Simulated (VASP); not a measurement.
# NiTe2 (P-3m1) in VASP: notebook

NiTe2 is run at these levels: PBEsol; tasks: single point.

All numbers are computed with VASP 6.6.1; they aren't measurements. Logs are shortened: lines on timing, memory, paths and dates and some standing lists are left out, and cuts for length are marked.

### 1 The cell of the first run

The structure is trigonal, space group P-3m1 (No. 164). The conventional cell has a = 3.777 Å, b = 3.777 Å, c = 4.980 Å, α = 90.00°, β = 90.00°, γ = 120.00°. Ni (site symmetry -3m) has 6 Te at 2.53 Å within 3.3 Å. Within 3.3 Å of Te (site symmetry 3m) lie 3 Ni at 2.53 Å and 3 Te at 3.24 Å.

### 2 Single point, PBEsol (volume scaled by 0.94, then relaxed in part)

The input, INCAR:

```
  PREC = Accurate
  ENCUT = 520
  EDIFF = 1E-6
  ISMEAR = 0
  SIGMA = 0.1
  LREAL = F
  LASPH = T
  NELM = 60
  ALGO = Normal
  ISIF = 2
  LWAVE = F
  LCHARG = F
  GGA = PS
  NBANDS = 18
```

The input, KPOINTS:

```
Automatic mesh
0
Gamma
  12 12 8
```

The input, POSCAR:

```
NiTe2
1.0
    3.7768726468      0.0000000000      0.0000000000
   -1.8884363234      3.2708676590      0.0000000000
    0.0000000000      0.0000000000      4.9803146654
Ni Te
1 2
Direct
    0.0000000000      0.0000000000      0.0000000000
    0.3333333333      0.6666666667      0.2594265554
    0.6666666667      0.3333333333      0.7405734446
```

Potentials or basis: VASP PAW PBE potentials, release 64 (Ni, Te).

On the command line:

```
$ cat potpaw_PBE.64/Ni/POTCAR potpaw_PBE.64/Te/POTCAR > POTCAR
$ mpirun -np 1 vasp_std > vasp.out
```

OUTCAR:

```text
PREC = Accurate
   ENCUT = 520
   EDIFF = 1E-6
   ISMEAR = 0
   LREAL = F
   LASPH = T
   NELM = 60
   ISIF = 2
   GGA = PS

 ion  position               nearest neighbor table
   1  0.000  0.000  0.000-   2 2.53   3 2.53   3 2.53   2 2.53   3 2.53   2 2.53
   2  0.333  0.667  0.259-   1 2.53   1 2.53   1 2.53   3 3.24   3 3.24   3 3.24   3 3.38   3 3.38
                             3 3.38
   3  0.667  0.333  0.741-   1 2.53   1 2.53   1 2.53   2 3.24   2 3.24   2 3.24   2 3.38   2 3.38
                             2 3.38

  LATTYP: Found a hexagonal cell.
 ALAT       =     3.7768726468
 C/A-ratio  =     1.3186345242

  Lattice vectors:

 A1 = (   3.7768726468,   0.0000000000,   0.0000000000)
 A2 = (  -1.8884363234,   3.2708676590,   0.0000000000)
 A3 = (   0.0000000000,   0.0000000000,   4.9803146654)

Analysis of symmetry for initial positions (statically):
=====================================================================
 Subroutine PRICEL returns:
 Original cell was already a primitive cell.

 Routine SETGRP: Setting up the symmetry group for a
 hexagonal supercell.

 Subroutine GETGRP returns: Found 12 space group operations
 (whereof 12 operations were pure point group operations)
 out of a pool of 24 trial point group operations.

The static configuration has the point symmetry D_3d.

Analysis of symmetry for dynamics (positions and initial velocities):
=====================================================================
 Subroutine PRICEL returns:
 Original cell was already a primitive cell.

 Routine SETGRP: Setting up the symmetry group for a
 hexagonal supercell.

 Subroutine GETGRP returns: Found 12 space group operations
 (whereof 12 operations were pure point group operations)
 out of a pool of 24 trial point group operations.

The dynamic configuration has the point symmetry D_3d.

 Subroutine INISYM returns: Found 12 space group operations
 (whereof 12 operations are pure point group operations),
 and found     1 'primitive' translations

----------------------------------------------------------------------------------------

                                     Primitive cell

  volume of cell :      61.5251

  direct lattice vectors                    reciprocal lattice vectors
     3.776872647  0.000000000  0.000000000     0.264769319  0.152864638  0.000000000
    -1.888436323  3.270867659  0.000000000     0.000000000  0.305729276  0.000000000
[... 80 lines left out ...]
   ICHARG =      2    charge: 1-file 2-atom 10-const
   ISPIN  =      1    spin polarized calculation?
   LNONCOLLINEAR =      F non collinear calculations
   LSORBIT =      F    spin-orbit coupling
   LASPH  =      T    aspherical Exc in radial PAW
   ENCUT  =  520.0 eV  38.22 Ry    6.18 a.u.   7.02  7.02  9.26*2*pi/ulx,y,z
   NELM   =     60;   NELMIN=  2; NELMDL= -5     # of ELM steps
   EDIFF  = 0.1E-05   stopping-criterion for ELM
   LREAL  =      F    real-space projection
   EDIFFG = 0.1E-04   stopping-criterion for IOM
   NSW    =      0    number of steps for IOM
   IBRION =     -1    ionic relax: 0-MD 1-quasi-New 2-CG
   NFREE  =      0    steps in history (QN), initial steepest desc. (CG)
   ISIF   =      2    stress and relaxation
   ISYM   =      2    0-nonsym 1-usesym 2-fastsym
   POTIM  = 0.5000    time-step for ionic-motion
   TEBEG  =    0.0;   TEEND  =   0.0 temperature during run
   PSTRESS=    0.0 pullay stress
   NELECT =      22.0000    total number of electrons
   NUPDOWN=      -1.0000    fix difference up-down
   EMIN   =  10.00;   EMAX   =-10.00  energy-range for DOS
   EFERMI =   0.00;   METHOD = LEGACY
   ISMEAR =     0;   SIGMA  =   0.10  broadening in eV -4-tet -1-fermi 0-gaus
   EFERMI_NEDOS =   21; number of points for ismear=-14 and -15
   IALGO  =     38    algorithm
   IMIX   =      4    mixing-type and parameters
     AMIX     =   0.40;   BMIX     =  1.00
     AMIX_MAG =   1.60;   BMIX_MAG =  1.00
  volume/ion in A,a.u.               =      20.51       138.40
  Fermi-wavevector in a.u.,A,eV,Ry     =   1.161979  2.195822 18.370528  1.350196
  Thomas-Fermi vector in A             =   2.298545
   LORBIT       =      0    0 simple, 1 ext, 2 COOP (PROOUT), +10 PAW based schemes
   GGA     = PS    functional components
   LHFCALC =     F    Hartree Fock is set to
   AEXX    =    0.0000 exact exchange contribution
   IVDW    =     0    specifies the selected vdW correction
   LEPSILON=     F    determine dielectric tensor
   LRPA    =     F    only Hartree local field effects (RPA)
 non-spin polarized calculation
 Gauss-broadening in eV      SIGMA  =   0.10
  energy-cutoff  :      520.00
  volume of cell :       61.53
 maximum number of plane-waves:      1674
   NGX = 13   NGY = 13   NGZ = 19

 number of electron      21.9999983 magnetization

 Free energy of the ion-electron system (eV)
  ---------------------------------------------------
  ext. energy  EPLUGINS =         0.00000000
  ---------------------------------------------------
  free energy    TOTEN  =       -13.93926341 eV

  energy without entropy =      -13.93256575  energy(sigma->0) =      -13.93591458

 E-fermi :   9.4775     XC(G=0): -11.0847

 val. band max:        9.4746280705   @ k =   0.3333   0.3333   0.1250
 cond. band min:       9.4854321232   @ k =   0.2500   0.2500   0.1250
 fundamental gap:      0.0108040527
 Fermi energy:         9.4775309260

 k-point     1 :       0.0000    0.0000    0.0000
  band No.  band energies     occupation
      1      -5.1052      2.00000
      2      -0.8912      2.00000
      3       2.7296      2.00000
      4       5.5119      2.00000
      5       5.5119      2.00000
      6       7.1070      2.00000
[... 481 lines left out ...]
      5       5.5371      2.00000
      6       6.5221      2.00000
[... 10 lines left out ...]
     17      16.9381      0.00000
     18      17.5464      0.00000

 [... further k-points ...]
[... 5 lines left out ...]
  --------------------------------------------------------------------------------------
  -------------------------------------------------------------------------------------
  Total        1.8709013      1.8709013      1.8597736      0.0000000     -0.0000000      0.0000000
  in kB       48.7202328     48.7202328     48.4304564      0.0000000     -0.0000000      0.0000000
  external PRESSURE =      48.6236406 kB  Pullay stress =       0.0000000 kB

 VOLUME and BASIS-vectors are now :
 -----------------------------------------------------------------------------
  energy-cutoff  :      520.00
  volume of cell :       61.53
      direct lattice vectors                 reciprocal lattice vectors
     3.776872647  0.000000000  0.000000000     0.264769319  0.152864638  0.000000000
    -1.888436323  3.270867659  0.000000000     0.000000000  0.305729276  0.000000000
     0.000000000  0.000000000  4.980314665     0.000000000  0.000000000  0.200790526

 POSITION                                       TOTAL-FORCE (eV/Angst)
 -----------------------------------------------------------------------------------
      0.00000      0.00000      0.00000        -0.000000      0.000000      0.000000
     -0.00000      2.18058      1.29203         0.000000     -0.000000      0.016738
      1.88844      1.09029      3.68829         0.000000      0.000000     -0.016738
 -----------------------------------------------------------------------------------
    total drift:                               -0.000000     -0.000000      0.000000

  FREE ENERGIE OF THE ION-ELECTRON SYSTEM (eV)
  ---------------------------------------------------
  free  energy   TOTEN  =       -13.9392634107 eV

  energy  without entropy=      -13.9325657478  energy(sigma->0) =      -13.93591458
```

stdout:

```text
POSCAR found type information on POSCAR NiTe
 POSCAR found :  2 types and       3 ions
 scaLAPACK will be used
 -----------------------------------------------------------------------------
|                                                                             |
|                                                                             |
|     You enforced a specific xc type in the INCAR file but a different       |
|     I HOPE YOU KNOW WHAT YOU ARE DOING!                                     |
|                                                                             |
 -----------------------------------------------------------------------------

 LDA part: xc-table for (Slater+PW92), standard interpolation
 POSCAR, INCAR and KPOINTS ok, starting setup
 FFT: planning ... GRIDC
 FFT: planning ... GRID_SOFT
 FFT: planning ... GRID
 WAVECAR not read
 entering main loop
```

Wall time 4.3 min (1 thread of AMD EPYC 7R43 (Zen 3), shared host); peak memory 0.24 GiB.

What came out:

```yaml
Free_energy: -13.9393 eV
Pressure: 4.9 GPa
Largest_force: 0.017 eV/Å
Band_gap_on_the_k_mesh: zero (band 11 reaches 10.88 eV, above the bottom of band 12 at 9.04 eV)
```

Forces on the atoms (eV/Å):
```
Ni   0.000  0.000  0.000
Te   0.000  0.000  0.017
Te   0.000  0.000 -0.017
```

Levels at points of the mesh, in eV from the Fermi level:
| k point | band 7 | band 8 | band 9 | band 10 | band 11 | band 12 | band 13 | band 14 | band 15 | band 16 |
| --- | --- | --- | --- | --- | --- | --- | --- | --- | --- | --- |
| (0.00, 0.00, 0.00) | -2.37 | -1.85 | 0.32 | 0.32 | 0.78 | 0.78 | 2.88 | 3.22 | 5.78 | 6.53 |
| (0.50, 0.00, 0.00) | -3.39 | -3.33 | -2.18 | -2.14 | -1.92 | -0.19 | 2.40 | 3.15 | 5.95 | 6.06 |
| (0.00, 0.00, 0.50) | -2.39 | -1.78 | -0.48 | -0.48 | -0.46 | 1.86 | 1.86 | 4.65 | 5.17 | 5.17 |
| (0.50, 0.00, 0.50) | -2.23 | -2.19 | -2.13 | -2.10 | -0.29 | 0.12 | 1.30 | 4.89 | 4.91 | 6.65 |

Caveat: the PAW data sets were made with another functional, which shifts forces and pressure a little; spin-orbit coupling is left out, which moves the levels of the heavy elements. Spin polarisation is off, so any magnetic state and its effect on volume and gap are missing.

(Continued in part 2 of 2.)
